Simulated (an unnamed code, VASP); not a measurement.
# Cross-check of BiTeI between VASP and the unnamed code, part 2 of 2

One calculation is typed for both programs; each brings its own data sets and cutoff. How far apart do they land?  The cell comes out of the VASP series on this material, whose earlier steps may have relaxed, scaled or displaced it; both programs get it as it stands.

VASP 6.6.1 and the unnamed code.

So far. Step 4 (Differences): The walks stopped with -0.01 GPa left in the unnamed code and 0.00 GPa in VASP; each walk ends within a tolerance, so the volume difference is uncertain by about these residues over the bulk modulus, most in soft cells.

## 5. The unnamed code: relaxation of cell and atoms, PBEsol with D4

Level of this step: the unnamed code beside VASP: Kohn-Sham DFT, plane waves, PBEsol with D4 (unnamed code).

The relaxed volume is the usual yardstick between codes: its relative difference is about their pressure difference at one cell divided by the bulk modulus. The cell compared in this pair holds 106.14 Å³, against 107.05 Å³ for the pair before.

The cell comes out of the VASP series on this material, whose earlier steps may have relaxed, scaled or displaced it; both programs get it as it stands.

Contents of input.yaml:

```yaml
crystal:
  lattice:
    - [4.292202902, 0.0, 0.0]
    - [-2.146101451, 3.7171567514, 0.0]
    - [0.0, 0.0, 6.6524510222]
  atoms:
    - { symbol: Bi, position: [0.0, 0.0, 0.9206809219] }
    - { symbol: I, position: [0.3333333333, 0.6666666667, 0.2356738961] }
    - { symbol: Te, position: [0.6666666667, 0.3333333333, 0.662945172] }
hamiltonian:
  xc: pbesol
  pseudopotentials: { kind: paw }
  dispersion: d4
kpoints:
  mp_grid: { grid: [6, 6, 4] }
scf:
  occupations: { method: gaussian, width: 0.03 }
relax:
  f_tol: 0.01
  max_steps: 60
  cell: { stress_tol: 0.05 }
output:
  forces: true
  stress: true
  write_density: true
  write_potential: true
  elf: true
  volumetric_format: npy
```

Launch:

```bash
$ dft run input.yaml --threads 4 --pin off --max-ram 9216MiB --backend cpu --events-out ev --progress --plain --runs-dir out
```

Numbers of over 12 decimals in the logs are rounded to 6 here.

Log:

```text
[...]
Crystal: 3 atoms, lattice volume = 106.138 Å³
Basis set: ecut = 420 eV, 2057 PW (Γ), exchange–correlation on 60×60×90 points (8 copies of the dense FFT grid, shifted against one another)
Bands: 29, of which v1, the nominal top of the filled ones, is band 24 counted from 1 (23 counted from 0)
Symmetry: 6 space group operations
[...]
k-points: 24 of 144 (time reversal used)
[...]
--- Relaxed structure (3 steps of the walk, 3 accepted, 1 SCFs on fresh bases) ---
[...]
cell:  # Å, volume = 106.1960 Å³
    - [4.292994, 0, 2.2648431020304645e-19]
    - [-2.146497, 3.717841, -1.132421551014934e-19]
    - [3.510262248334295e-19, 0, 6.653608]
  atoms:
    - { symbol: Bi, position: [0, 0, 0.920598] }
    - { symbol: I, position: [0.333333, 0.666667, 0.235351] }
    - { symbol: Te, position: [0.666667, 0.333333, 0.663351] }
[key lines of the parts left out:]
SCF converged after 6 iterations
Free energy (F): -26577.604003 eV
Fermi energy:    8.610150 eV
P = ⅓ Tr σ = 0.0091 GPa (0.091 kbar)
```

Run time: 14 s. Hardware: 4 threads of Arm Neoverse N1, shared host; peak memory 0.45 GiB; 53 s of CPU time.

## 6. VASP: relaxation of cell and atoms, PBEsol with D4

The same cell, functional, mesh and smearing now go to VASP, with its own data sets and cutoff.

Contents of INCAR:

```
SYSTEM = BiTeI
PREC = Accurate
ENCUT = 450
EDIFF = 1E-06
NELM = 100
ISMEAR = 0
SIGMA = 0.03
LREAL = .FALSE.
ALGO = Normal
GGA = PS
IVDW = 13
NBANDS = 20
LORBIT = 11
LWAVE = .FALSE.
LCHARG = .FALSE.
KPAR = 2
IBRION = 2
NSW = 50
ISIF = 3
EDIFFG = -0.004
```

Contents of POSCAR:

```
BiTeI
1.0
    4.2922029020      0.0000000000      0.0000000000
   -2.1461014510      3.7171567514      0.0000000000
    0.0000000000      0.0000000000      6.6524510222
Bi I Te
1 1 1
Direct
    0.0000000000      0.0000000000      0.9206809219
    0.3333333333      0.6666666667      0.2356738961
    0.6666666667      0.3333333333      0.6629451720
```

Contents of KPOINTS:

```
Automatic mesh
0
Gamma
6 6 4
0 0 0
```

The projector-augmented-wave data sets are Bi_d, I and Te (PBE family, release 64).

Launch:

```bash
$ mpirun -np 2 vasp_std
```

Log:

```text
[banner, memory and clock lines left out]
running    2 mpi-ranks, on    1 nodes
[...]
|                                                                             |
|               ----> ADVICE to this user running VASP <----                  |
|                                                                             |
|     You enforced a specific xc type in the INCAR file but a different       |
|     [... a line on the potential file left out ...]
|     I HOPE YOU KNOW WHAT YOU ARE DOING!                                     |
|                                                                             |

 LDA part: xc-table for (Slater+PW92), standard interpolation
 POSCAR, INCAR and KPOINTS ok, starting setup
[...]
entering main loop
       N       E                     dE             d eps       ncg     rms          rms(c)
DAV:   1     0.206613647452E+03    0.20661E+03   -0.11011E+04   960   0.123E+03
DAV:   2     0.856719680965E+01   -0.19805E+03   -0.19085E+03  1088   0.301E+02
[...]
2 F= -.11374230E+02 E0= -.11374230E+02  d E =-.544708E-05
   3 F= -.11374041E+02 E0= -.11374041E+02  d E =0.183464E-03
   4 F= -.11374217E+02 E0= -.11374217E+02  d E =0.785649E-05
  29 F= -.11374236E+02 E0= -.11374236E+02  d E =0.112481E-07
  30 F= -.11374239E+02 E0= -.11374239E+02  d E =-.335483E-05
  31 F= -.11374240E+02 E0= -.11374240E+02  d E =-.375343E-05
  32 F= -.11374241E+02 E0= -.11374241E+02  d E =-.157341E-05
  33 F= -.11374179E+02 E0= -.11374179E+02  d E =0.606071E-04
  34 F= -.11374224E+02 E0= -.11374224E+02  d E =0.158387E-04
  35 F= -.11374238E+02 E0= -.11374238E+02  d E =0.177526E-05
  36 F= -.11374240E+02 E0= -.11374240E+02  d E =-.481391E-07
  37 F= -.11374244E+02 E0= -.11374244E+02  d E =-.434333E-05
  38 F= -.11374235E+02 E0= -.11374235E+02  d E =0.446577E-05
  39 F= -.11374241E+02 E0= -.11374241E+02  d E =-.160207E-05
  40 F= -.11374244E+02 E0= -.11374244E+02  d E =-.416987E-05
  41 F= -.11374245E+02 E0= -.11374245E+02  d E =-.489701E-05
  42 F= -.11374245E+02 E0= -.11374245E+02  d E =-.502668E-05
  43 F= -.11374246E+02 E0= -.11374246E+02  d E =-.115605E-05
 trial-energy change:   -0.000001  1 .order   -0.000004   -0.000006   -0.000002
 step:   0.8573(harm=  0.8573)  dis= 0.00003  next Energy=   -11.374250 (dE=-0.497E-05)
 reached required accuracy - stopping structural energy minimisation
```

OUTCAR, selected parts (step 6):

```text
  Edisp (eV):   -0.78079

  Total       0.00538     0.00538     0.00835    -0.00000     0.00000     0.00000
  in kB       0.08109     0.08109     0.12585    -0.00000     0.00000     0.00000
  external pressure =        0.10 kB  Pullay stress =        0.00 kB

 POSITION                                       TOTAL-FORCE (eV/Angst)
 -----------------------------------------------------------------------------------
     -0.00000      0.00000      6.12927         0.000000     -0.000000     -0.000960
     -0.00000      2.47887      1.56742         0.000000     -0.000000     -0.002308
      2.14676      1.23943      4.41411        -0.000000      0.000000      0.003268
 -----------------------------------------------------------------------------------
    total drift:                               -0.000000      0.000000     -0.000771

  FREE ENERGIE OF THE ION-ELECTRON SYSTEM (eV)
  ---------------------------------------------------
  free  energy   TOTEN  =       -11.3742458479 eV

  energy  without entropy=      -11.3742458479  energy(sigma->0) =      -11.37424585

[... 2 parts as in an earlier step ...]

[... 2 further parts left out ...]
[key lines of the parts left out:]
E-fermi :   5.3384
```

## 7. Comparison

What differs besides the data sets and the points named for the pairs above, as far as they apply: the unnamed code makes its cores anew for this functional, VASP keeps those of its PBE data sets; VASP leaves aspherical gradient terms in its spheres out (LASPH is not set), the unnamed code keeps them. Total energies have different zeros and are not compared.

The two programs side by side:

```
                                         quantity  unnamed   VASP  difference
                                      volume (Å³)  106.20  106.27     -0.07 %
edge a after relaxation, in the typed setting (Å)   4.293   4.293     -0.01 %
edge c after relaxation, in the typed setting (Å)   6.654   6.657     -0.05 %
```

The walks stopped with 0.01 GPa left in the unnamed code and 0.01 GPa in VASP; each walk ends within a tolerance, so the volume difference is uncertain by about these residues over the bulk modulus, most in soft cells.

## 8. Outcome

```
difference in volume (relaxation of cell and atoms, LDA)            : -0.19 %
difference in volume (relaxation of cell and atoms, PBEsol with D4) : -0.074 %
```

In words: The difference in volume is -0.19 % (relaxation of cell and atoms, LDA), within the 1.2 % picked in this series as the mark of a large difference, as far as the stopping tolerances let one tell. How closely two codes agree says nothing of how well the functional describes the real material.

[Lines on the potential files, build, host, timing and source positions are cut from VASP's logs without a mark.]

[Logs are printed without paths, hosts, clocks, repeated set-up lines and the standing remarks that a program may print on its own settings, such as how far it seeks lower states.]

[Hosts, paths, dates, database ids (printed as entryN), source tags and the programs' standing remarks are cut or masked in the printed files.]
